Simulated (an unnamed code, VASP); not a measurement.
# Cross-check of InPd between VASP and the unnamed code

One calculation is typed for both programs; each brings its own data sets. How far apart do they land? The cell is taken from a series of runs on this material, whose earlier steps may have relaxed, scaled, displaced or heated it; both programs get it as it stands.

Method: plane waves, with VASP 6.6.1 beside it; PBEsol, in the unnamed code.

## (1) The starting structure

The structure is cubic, space group Pm-3m (No. 221). The conventional cell has a = 3.246 Å, b = 3.246 Å, c = 3.246 Å, α = 90.00°, β = 90.00°, γ = 90.00°. In has 8 Pd at 2.81 Å nearest. Pd has 8 In at 2.81 Å nearest. Farther neighbours are not listed.

## (2) VASP: relaxation of cell and atoms, PBEsol

The relaxed volume is the usual yardstick between codes: in a stiff, nearly cubic crystal its relative difference is about their pressure difference at one cell divided by the bulk modulus.

Lines of VASP's logs that name or quote its potential files are left out.

File INCAR:

```
SYSTEM = InPd
PREC = Accurate
ENCUT = 500
EDIFF = 1E-07
NELM = 120
ISMEAR = 1
SIGMA = 0.2
LREAL = .FALSE.
ALGO = Normal
GGA = PS
NBANDS = 17
LASPH = .TRUE.
LORBIT = 11
LWAVE = .FALSE.
LCHARG = .FALSE.
ISIF = 3
IBRION = 2
NSW = 80
EDIFFG = -0.005
GGA_COMPAT = .FALSE.
NELMIN = 4
KPAR = 2
```

File POSCAR:

```
InPd
1.0
    3.2464270000      0.0000000000      0.0000000000
    0.0000000000      3.2464270000      0.0000000000
    0.0000000000      0.0000000000      3.2464270000
In Pd
1 1
Direct
    0.0000000000      0.0000000000      0.0000000000
    0.5000000000      0.5000000000      0.5000000000
```

File KPOINTS:

```
Automatic mesh
0
Gamma
16 16 16
0 0 0
```

PAW data sets: In_d and Pd (PBE family, release 64).

On the command line:

```sh
$ mpirun -np 2 vasp_std
```

Numbers of over 12 decimals in the logs are rounded to 6 here.

Log:

```text
[banner, memory and clock lines left out]
running    2 mpi-ranks, on    1 nodes
 distrk:  each k-point on    1 cores,    2 groups
 distr:  one band on    1 cores,    1 groups

 POSCAR found type information on POSCAR InPd
 POSCAR found :  2 types and       2 ions
|                                                                             |
|               ----> ADVICE to this user running VASP <----                  |
|                                                                             |
|     You enforced a specific xc type in the INCAR file but a different       |
|     [... a line on the potential file left out ...]
|     I HOPE YOU KNOW WHAT YOU ARE DOING!                                     |
|                                                                             |

 LDA part: xc-table for (Slater+PW92), standard interpolation
 POSCAR, INCAR and KPOINTS ok, starting setup
 FFT: planning ... GRIDC
 FFT: planning ... GRID_SOFT
 FFT: planning ... GRID
 WAVECAR not read
 entering main loop
       N       E                     dE             d eps       ncg     rms          rms(c)
DAV:   1     0.159530704570E+03    0.15953E+03   -0.11053E+04  5763   0.173E+03
DAV:   2    -0.232403193329E+01   -0.16185E+03   -0.15629E+03  5728   0.366E+02
DAV:   3    -0.101394563883E+02   -0.78154E+01   -0.77549E+01  6522   0.876E+01
DAV:   4    -0.102994009479E+02   -0.15994E+00   -0.15983E+00  7180   0.113E+01
DAV:   5    -0.103062866374E+02   -0.68857E-02   -0.68854E-02  7764   0.216E+00    0.719E+00
DAV:   6    -0.100590381953E+02    0.24725E+00   -0.72424E-01  6171   0.108E+01    0.317E+00
DAV:   7    -0.100146394894E+02    0.44399E-01   -0.83859E-02  7318   0.547E+00    0.170E+00
DAV:   8    -0.100033053786E+02    0.11334E-01   -0.26371E-02  6976   0.167E+00    0.428E-01
DAV:   9    -0.100021762543E+02    0.11291E-02   -0.21257E-03  7208   0.778E-01    0.796E-02
DAV:  10    -0.100021573542E+02    0.18900E-04   -0.46084E-05  7980   0.978E-02    0.246E-02
DAV:  11    -0.100021567111E+02    0.64309E-06   -0.36170E-06  6069   0.186E-02    0.577E-03
DAV:  12    -0.100021570007E+02   -0.28953E-06   -0.45505E-07  7190   0.634E-03    0.114E-03
DAV:  13    -0.100021569928E+02    0.79053E-08   -0.12312E-08  3026   0.128E-03
   1 F= -.10002157E+02 E0= -.10002240E+02  d E =-.100022E+02
 curvature:   0.00 expect dE= 0.000E+00 dE for cont linesearch  0.000E+00
 trial: gam= 0.00000 g(F)=  0.000E+00 g(S)=  0.149E-03 ort = 0.000E+00 (trialstep = 0.100E+01)
 search vector abs. value=  0.149E-03
 bond charge predicted
       N       E                     dE             d eps       ncg     rms          rms(c)
DAV:   1    -0.100053263304E+02   -0.31693E-02   -0.61442E-02  6015   0.409E+00    0.387E-01
DAV:   2    -0.100025444726E+02    0.27819E-02   -0.11567E-02  5820   0.135E+00    0.127E-01
DAV:   3    -0.100022155600E+02    0.32891E-03   -0.92936E-04  7304   0.543E-01    0.516E-02
DAV:   4    -0.100021557687E+02    0.59791E-04   -0.14479E-04  8569   0.205E-01    0.525E-02
DAV:   5    -0.100021565083E+02   -0.73961E-06   -0.30774E-06  5842   0.165E-02    0.528E-02
DAV:   6    -0.100021540325E+02    0.24758E-05   -0.38168E-07  6983   0.821E-03    0.419E-02
DAV:   7    -0.100021467237E+02    0.73088E-05   -0.95139E-06  6094   0.260E-02    0.345E-02
DAV:   8    -0.100021464885E+02    0.23520E-06   -0.10365E-06  7191   0.201E-02    0.101E-02
DAV:   9    -0.100021464377E+02    0.50852E-07   -0.20387E-07  5024   0.898E-03
   2 F= -.10002146E+02 E0= -.10002226E+02  d E =0.105551E-04
 trial-energy change:    0.000011  1 .order    0.000019   -0.000149    0.000188
 step:   0.4817(harm=  0.4425)  dis= 0.00000  next Energy=   -10.002194 (dE=-0.369E-04)
 bond charge predicted
       N       E                     dE             d eps       ncg     rms          rms(c)
DAV:   1    -0.100030451126E+02   -0.89862E-03   -0.16425E-02  6010   0.211E+00    0.203E-01
DAV:   2    -0.100022897632E+02    0.75535E-03   -0.31286E-03  5811   0.700E-01    0.654E-02
DAV:   3    -0.100022033445E+02    0.86419E-04   -0.25250E-04  7294   0.284E-01    0.263E-02
DAV:   4    -0.100021902558E+02    0.13089E-04   -0.38413E-05  8557   0.106E-01    0.272E-02
DAV:   5    -0.100021903802E+02   -0.12440E-06   -0.81089E-07  5785   0.851E-03    0.279E-02
DAV:   6    -0.100021905442E+02   -0.16394E-06   -0.17803E-06  6293   0.129E-02    0.771E-03
DAV:   7    -0.100021912987E+02   -0.75450E-06   -0.28434E-07  6871   0.537E-03    0.947E-03
DAV:   8    -0.100021912477E+02    0.50999E-07   -0.10215E-07  2912   0.652E-03
   3 F= -.10002191E+02 E0= -.10002272E+02  d E =-.342549E-04
 curvature:  -0.22 expect dE=-0.418E-08 dE for cont linesearch -0.418E-08
 trial: gam= 0.00000 g(F)=  0.975E-65 g(S)=  0.190E-07 ort =-0.168E-05 (trialstep = 0.896E+00)
 search vector abs. value=  0.191E-07
 reached required accuracy - stopping structural energy minimisation
```

Hardware: 2 MPI ranks of Intel Xeon Platinum 8375C at 2.90GHz (Ice Lake), shared host.

Parts of OUTCAR (step 2):

```text
ion  position               nearest neighbor table
   1  0.000  0.000  0.000-   2 2.81   2 2.81   2 2.81   2 2.81   2 2.81   2 2.81   2 2.81   2 2.81

  LATTYP: Found a simple cubic cell.
 ALAT       =     3.2464270000

 Subroutine GETGRP returns: Found 48 space group operations
 (whereof 48 operations were pure point group operations)

The static configuration has the point symmetry O_h .

 Found    165 irreducible k-points:

   k-points           NKPTS =    165   k-points in BZ     NKDIM =    165   number of bands    NBANDS=     17

   dimension x,y,z NGX =    24 NGY =   24 NGZ =   24
   dimension x,y,z NGXF=    48 NGYF=   48 NGZF=   48

   ENCUT  =  500.0 eV  36.75 Ry    6.06 a.u.   5.92  5.92  5.92*2*pi/ulx,y,z

   NELECT =      23.0000    total number of electrons

 k-points in reciprocal lattice and weights: Automatic mesh
   0.00000000  0.00000000  0.00000000       0.000
   0.06250000  0.00000000  0.00000000       0.001
   0.12500000  0.00000000  0.00000000       0.001
   0.18750000  0.00000000  0.00000000       0.001
   0.25000000  0.00000000  0.00000000       0.001
   0.31250000  0.00000000  0.00000000       0.001
   0.37500000  0.00000000  0.00000000       0.001
   0.43750000  0.00000000  0.00000000       0.001
   0.50000000  0.00000000  0.00000000       0.001
[...]
0.50000000  0.50000000  0.43750000       0.001
   0.50000000  0.50000000  0.50000000       0.000

 average (electrostatic) potential at core
       1 -90.4922       2 -69.9448

 E-fermi :  10.6967

 k-point     1 :       0.0000    0.0000    0.0000
  band No.  band energies     occupation
    ...
      7       6.7406      2.00000
      8       6.7406      2.00000
      9       8.3430      2.00000
     10       8.3430      2.00000
     11       8.3430      2.00000
     12      14.8633      0.00000
     13      14.8633      0.00000
     14      14.8633      0.00000
     15      20.3132      0.00000
     16      21.3998      0.00000
    ...

 k-point     2 :       0.0625    0.0000    0.0000
  band No.  band energies     occupation
    ...
      7       6.7407      2.00000
      8       6.7522      2.00000
      9       8.2924      2.00000
     10       8.2924      2.00000
     11       8.3398      2.00000
     12      14.4041     -0.00000
     13      14.9934      0.00000
     14      14.9934      0.00000
     15      20.5370      0.00000
     16      21.3739      0.00000
    ...

 k-point     3 :       0.1250    0.0000    0.0000
  band No.  band energies     occupation
    ...
      7       6.7410      2.00000
      8       6.7764      2.00000
      9       8.1552      2.00000
     10       8.1552      2.00000
     11       8.3306      2.00000
     12      13.3683     -0.00000
     13      15.3685      0.00000
     14      15.3685      0.00000
     15      20.7203      0.00000
     16      21.2985      0.00000
    ...

  Total       -0.0005123     -0.0005123     -0.0005123     -0.0000000      0.0000000     -0.0000000
  in kB       -0.0239518     -0.0239518     -0.0239518     -0.0000000      0.0000000     -0.0000000
  external PRESSURE =      -0.0239518 kB  Pullay stress =       0.0000000 kB

  energy-cutoff  :      500.00
  volume of cell :       34.27
      direct lattice vectors                 reciprocal lattice vectors
     3.248139876  0.000000000  0.000000000     0.307868515 -0.000000000  0.000000000
     0.000000000  3.248139876 -0.000000000    -0.000000000  0.307868515  0.000000000
    -0.000000000 -0.000000000  3.248139876    -0.000000000  0.000000000  0.307868515

 POSITION                                       TOTAL-FORCE (eV/Angst)
 -----------------------------------------------------------------------------------
      0.00000      0.00000      0.00000        -0.000000      0.000000      0.000000
      1.62407      1.62407      1.62407         0.000000     -0.000000      0.000000
 -----------------------------------------------------------------------------------
    total drift:                                0.000000      0.000000     -0.000000

  FREE ENERGIE OF THE ION-ELECTRON SYSTEM (eV)
  ---------------------------------------------------
  free  energy   TOTEN  =       -10.0021912477 eV

  energy  without entropy=      -10.0024349047  energy(sigma->0) =      -10.00227247

 reached required accuracy - stopping structural energy minimisation

 total charge
# of ion       s       p       d       tot
------------------------------------------
    1        0.802   0.765   9.906  11.473
    2        0.426   0.439   8.652   9.518
--------------------------------------------------
tot          1.229   1.204  18.558  20.991

[... 3 further parts left out ...]
```

CONTCAR:

```
InPd
   1.00000000000000
     3.2481398756759918    0.0000000000000000    0.0000000000000000
     0.0000000000000000    3.2481398756759918   -0.0000000000000000
    -0.0000000000000000   -0.0000000000000000    3.2481398756759918
  In              Pd
     1     1
Direct
     0.0000000000000000    0.0000000000000000    0.0000000000000000
     0.5000000000000000    0.5000000000000000    0.5000000000000000
```

This run has no spin polarisation. Its electron count is odd, so without a moment it is a metal by construction.

## (3) the unnamed code: relaxation of cell and atoms, PBEsol

The unnamed code runs on its PAW soft_1 files.

The same cell, functional, mesh and smearing now go to the unnamed code, which takes its cutoff from its data sets.

File input.yaml:

```yaml
crystal:
  lattice:
    - [3.2464272177, 0.0, 0.0]
    - [0.0, 3.2464272177, 0.0]
    - [0.0, 0.0, 3.2464272177]
  atoms:
    - { symbol: In, position: [0.0, 0.0, 0.0] }
    - { symbol: Pd, position: [0.5, 0.5, 0.5] }
kpoints:
  mp_grid: { grid: [16, 16, 16] }
hamiltonian:
  xc: pbesol
  pseudopotentials: { kind: paw, paw: { folder: soft_1 }, xc_functional: pbe }
scf:
  occupations: { method: methfessel_paxton, width: 0.2 }
output:
  forces: true
  stress: true
  eigenvalues: true
relax:
  adjacent_minimum: "off"
  f_tol: 0.001
  max_steps: 60
  cell: { stress_tol: 0.01 }
```

On the command line:

```sh
$ dft run input.yaml --threads 4 --pin off --max-ram 10240MiB --backend cpu --events-out ev --progress --plain --runs-dir out
```

Log:

```text
Engine: dft, aarch64-unknown-linux-gnu
Pseudopotentials: kind: paw
Pseudopotential: In, paw, valence charge 13, recommended cutoff 420 eV (normal), soft_1/In.paw
Pseudopotential: Pd, paw, valence charge 18, recommended cutoff 420 eV (normal), soft_1/Pd.paw
Functional definition: PBEsol
  exchange = pbesol_x
  correlation = pbesol_c
Crystal: 2 atoms, lattice volume = 34.215 Å³
Basis set: ecut = 420 eV, 691 PW (Γ), exchange–correlation on 48×48×48 points (8 copies of the dense FFT grid, shifted against one another)
Bands: 20, of which v1, the nominal top of the filled ones, is band 16 counted from 1 (15 counted from 0)
Symmetry: 48 space group operations
Space group: Pm-3m (ITA 221), of the structure as read, at distance tolerance 3.2e-5 Å
k-points: 165 of 4096
Non-local potential: In, projectors of the file, l = 0: 2, l = 1: 2, l = 2: 2, l = 3: 1
Non-local potential: Pd, projectors of the file, l = 0: 2, l = 1: 2, l = 2: 2, l = 3: 1
PAW form: soft (Blöchl's): semilocal exchange-correlation on the pseudo side does not see the compensation charge
PAW frozen core: In, regenerated for the run's functional, and the local potential with it (the file was generated under x = pbe(κ = 0.804, μ = 0.219515), c = pbe(β = 0.066725))
PAW frozen core: Pd, regenerated for the run's functional, and the local potential with it (the file was generated under x = pbe(κ = 0.804, μ = 0.219515), c = pbe(β = 0.066725))
PAW one-centre angular grid: In, 590 points (default); XC on 64 Gauss nodes
PAW one-centre angular grid: Pd, 590 points (default); XC on 64 Gauss nodes
Initial density: superposition of atomic densities (chi_scale 0.1, normalization cell, long waves kept (reshape's long-wave potential 0.00 eV rms))
Initial wavefunctions: pseudopotential atomic-orbital guess
Functional: x = pbesol(κ = 0.804, μ = 0.123457), c = pbesol(β = 0.046)
SCF iter   1: F=—  HF=-12436.894763 eV  |F-HF|=—  |Δ(HF+E_count)|=         —  Δρ=2.06e-1  dr2=2.02e1  ethr=3.10e-3  ⟨swp⟩=5.1  Hψ=14745  notcnv=0
preconditioner: auto → none  [metal: Δε(μ)=0.007 eV  Ē_g=14.595 eV  σ=0.200 eV  W_gap=0.03  n_scr=6 (ndim 8)  ℏωp=30.4 eV  f_vac=0.000  D(μ)=1.90/eV (n_scr^D=18)  sad-step TF]
SCF iter   2: F=—  HF=-12435.011422 eV  |F-HF|=—  |Δ(HF+E_count)|=    1.88e0  S|Δr|=    0.00e0  Δρ=1.34e-1  dr2=9.30e0  ethr=3.10e-3  ⟨swp⟩=2.0  Hψ=6031  notcnv=0  defer=22
SCF iter   3: F=—  HF=-12433.273771 eV  |F-HF|=—  |Δ(HF+E_count)|=    1.74e0  S|Δr|=    0.00e0  Δρ=2.06e-2  dr2=2.14e-1  ethr=3.10e-3  ⟨swp⟩=3.1  Hψ=5724  notcnv=0  defer=22
SCF iter   4: F=—  HF=-12433.239318 eV  |F-HF|=—  |Δ(HF+E_count)|=   3.45e-2  S|Δr|=    0.00e0  Δρ=3.36e-3  dr2=3.33e-3  ethr=6.91e-4  ⟨swp⟩=1.7  Hψ=4915  notcnv=0  defer=24
SCF iter   5: F=—  HF=-12433.238116 eV  |F-HF|=—  |Δ(HF+E_count)|=   1.20e-3  S|Δr|=    0.00e0  Δρ=1.53e-3  dr2=9.03e-4  ethr=1.07e-5  ⟨swp⟩=2.0  Hψ=5094  notcnv=0  defer=24
SCF iter   6: F=—  HF=-12433.237843 eV  |F-HF|=—  |Δ(HF+E_count)|=   2.73e-4  S|Δr|=    0.00e0  Δρ=1.79e-4  dr2=1.99e-5  ethr=2.91e-6  ⟨swp⟩=2.0  Hψ=4297  notcnv=0  defer=24
SCF iter   7: F=—  HF=-12433.237838 eV  |F-HF|=—  |Δ(HF+E_count)|=   4.77e-6  S|Δr|=    0.00e0  Δρ=5.75e-5  dr2=1.98e-6  ethr=6.42e-8  ⟨swp⟩=2.0  Hψ=4263  notcnv=0  defer=24
SCF iter   8: F=—  HF=-12433.237838 eV  |F-HF|=—  |Δ(HF+E_count)|=   4.04e-7  S|Δr|=    0.00e0  Δρ=1.62e-5  dr2=1.56e-7  ethr=6.38e-9  ⟨swp⟩=1.3  Hψ=3350  notcnv=0  defer=24
SCF iter   9: F=-12433.237838 eV  HF=-12433.237838 eV  |F-HF|=1.66e-9  |Δ(HF+E_count)|=   3.10e-8  S|Δr|=    0.00e0  Δρ=1.78e-6  dr2=1.93e-9  ethr=3.23e-10  ⟨swp⟩=5.5  Hψ=11959  notcnv=0
SCF 1 converged in 9 iterations: F = -12433.237838 eV  dr2 = 1.93e-9
  greatest PAW one-centre occupation: 0.999 electrons in one spin orbital (limit 2), on the Pd atom at site 1 (counted from 0), in its partial waves of l = 0
relax step   1: F+E_penalty+E_count = -12433.23783788 eV  Δ(F+E_penalty+E_count) = +0.000e0 eV  max|allowed force component| = 1.676e-29 eV/Å  Δτ_max = 0.0000 Å  P = +0.049 GPa  Ω = 34.215 Å³  (9 SCF iters, dr2 threshold 1.00e-7 eV, accepted)
[...]
relax step   2: F+E_penalty+E_count = -12433.23782968 eV  Δ(F+E_penalty+E_count) = +8.196e-6 eV  max|allowed force component| = 1.170e-29 eV/Å  Δτ_max = 0.0000 Å  P = -0.067 GPa  Ω = 34.244 Å³  energy of the carried Pulay correction = -6.535e-6 eV  (4 SCF iters, dr2 threshold 5.90e-9 eV, rejected (line search))
[...]
relax step   3: F+E_penalty+E_count = -12433.23783696 eV  Δ(F+E_penalty+E_count) = +9.168e-7 eV  max|allowed force component| = 1.578e-30 eV/Å  Δτ_max = 0.0000 Å  P = -0.000 GPa  Ω = 34.227 Å³  energy of the carried Pulay correction = -2.749e-6 eV  (6 SCF iters, accepted)
[...]
relax step   4: F+E_penalty+E_count = -12433.23783806 eV  Δ(F+E_penalty+E_count) = -1.102e-6 eV  max|allowed force component| = 1.775e-30 eV/Å  Δτ_max = 0.0000 Å  P = -0.000 GPa  Ω = 34.227 Å³  stress off target by 9.11e-5 GPa  SCF on the basis re-selected at this cell (its energy is not comparable with the rows above)  (4 SCF iters)
basis re-selected at this cell: Δ(F+E_penalty+E_count) = -1.102e-6 eV, ΔP = +0.000 GPa vs the last step (what re-selecting the basis moved, of the pressure what is left beyond the Pulay correction that the steps carried, after the strain that the cell walked since its last selection, with what the two solves' SCF thresholds leave and, on support functions, any second-order correction that the steps lacked; it is no m [...]
SCF converged after 4 iterations
Stability not checked: this state was not tested for a lower state beside it, because cold or Methfessel-Paxton smearing, or corrected tetrahedra, fill the levels in a way that the test cannot read (fill_not_monotonic; see scf.lower_state_search)
Free energy (F): -12433.237838 eV
Harris-Foulkes:  -12433.237838 eV  (|F-HF|=3.64e-12)
Internal energy: -12433.238087 eV  (E = F + TS)
E sigma→0 (E₀):  -12433.237900 eV
Entropy (-TS):   0.000249 eV (0.125 meV/atom)
Fermi energy:    17.094558 eV
--- Per-component energies (eV) ---
  E_band       = -135.791157
  E_kinetic    = 671.552000
  E_local      = -2878.495727  (includes V_loc(G=0)·N_el)
  E_nonlocal   = 701.789311
  E_hartree    = 1171.328412
  E_xc         = -280.530186
  E_vxc        = -266.063814  (∫ρ·V_xc dr)
  E_paw        = -7885.357433  (= ΣΔE_a)
  E_vpaw       = -707.230139  (= ΣTr[D̂ρ^β])
  E_aug_tail   = 0.000370  (compensation charges beyond the density's cutoff)
  E_ewald      = -3934.063261
  E_core_change = 0.538429  (= ΣΔE_core)
  E_smearing   = 0.000249  (= −TS)
  E_closure    = -0.000000  (closes the sum)
  Σ components = -12433.237838   (vs F -12433.237838, Δ=0.00e0)
--- Forces (eV/Å), atoms counted from 1 ---
  atom   1  In     0.00000000    -0.00000000     0.00000000
  atom   2  Pd    -0.00000000     0.00000000    -0.00000000
  max |Σ_I F_I| component: 2.76e-30 eV/Å
--- Stress (GPa, compression-positive) ---
       -0.000091      -0.000000       0.000000
       -0.000000      -0.000091       0.000000
        0.000000       0.000000      -0.000091
  P = ⅓ Tr σ = -0.0001 GPa (-0.001 kbar)
--- Band table (eV; the first three rows and the last of 165) ---
  k-point 0: bands = [... 12 lower, 14.7332, 14.7332, 14.7332, 21.2658, 21.2658, 21.2658, 26.7363, 27.7944]
  k-point 1: bands = [... 12 lower, 14.6825, 14.6825, 14.7300, 20.8065, 21.3959, 21.3959, 26.9586, 27.7682]
  k-point 2: bands = [... 12 lower, 14.5453, 14.5453, 14.7209, 19.7703, 21.7712, 21.7712, 27.1359, 27.6920]
  k-point 164: bands = [... 12 lower, 15.3757, 15.3757, 17.0271, 20.8456, 20.8456, 20.8456, 21.5355, 21.5355]
--- Relaxed structure (3 steps of the walk, 2 accepted, 1 SCFs on fresh bases) ---
  F+E_penalty+E_count = -12433.23783806 eV   max|allowed force component| = 1.775e-30 eV/Å   (the final SCF, on the basis selected at the relaxed cell)
  cell:  # Å, volume = 34.2272 Å³
    - [3.246811, 0, 0.0]
    - [0, 3.246811, 0.0]
    - [0.0, 0.0, 3.246811]
  atoms:
    - { symbol: In, position: [0, 0, 0] }
    - { symbol: Pd, position: [0.5, 0.5, 0.5] }
```

The job ended after 6.4 s (4 threads of Arm Neoverse V1, shared host; peak memory 0.41 GiB).

In the SCF lines HF is the Harris–Foulkes energy and dr2 the Hartree energy of the density residual, in eV; the loop may stop once dr2 is under the threshold and the program's other checks hold. Hψ counts applications of the Hamiltonian.

## (4) Side by side

Known differences besides the potentials themselves: the data sets hold 31 valence electrons in the unnamed code (on its PAW soft_1 files) and 23 in VASP; the cutoff is 420 eV in the unnamed code and 500 eV in VASP; the unnamed code makes its cores anew for this functional, VASP keeps those of its PBE data sets; the unnamed code adds a Pulay correction to the stress that steers its cell, VASP none. Total energies have different zeros and are not compared.

Both answers:

```csv
quantity,unnamed code,VASP,difference
volume (Å³),34.23,34.27,-0.12 %
"edge a after relaxation, in the typed setting (Å)",3.247,3.248,-0.04 %
```

## (5) Results

| Item | Value |
| --- | --- |
| difference in volume (relaxation of cell and atoms, PBEsol) | -0.12 % |

The difference in volume is -0.12 % (relaxation of cell and atoms, PBEsol), within the 1.2 % picked in this series as the mark of a large difference, as far as the stopping tolerances let one tell. The data sets hold unlike numbers of valence electrons (31 in the unnamed code and 23 in VASP), so part of the differences may come from the potentials. Such differences can come from data sets, numerical settings and the points named under the comparisons, not from the functional's error against experiment.

[Lines on the potential files, build, host, timing and source positions are cut from VASP's logs without a mark.]

[Logs are printed without paths, hosts, clocks, repeated set-up lines and the standing remarks that a program may print on its own settings, such as how far it seeks lower states.]

[Hosts, paths, dates, database ids (printed as entryN), source tags and the programs' standing remarks are cut or masked in the printed files.]

[VASP runs that did not converge can be left out without a line of their own.]
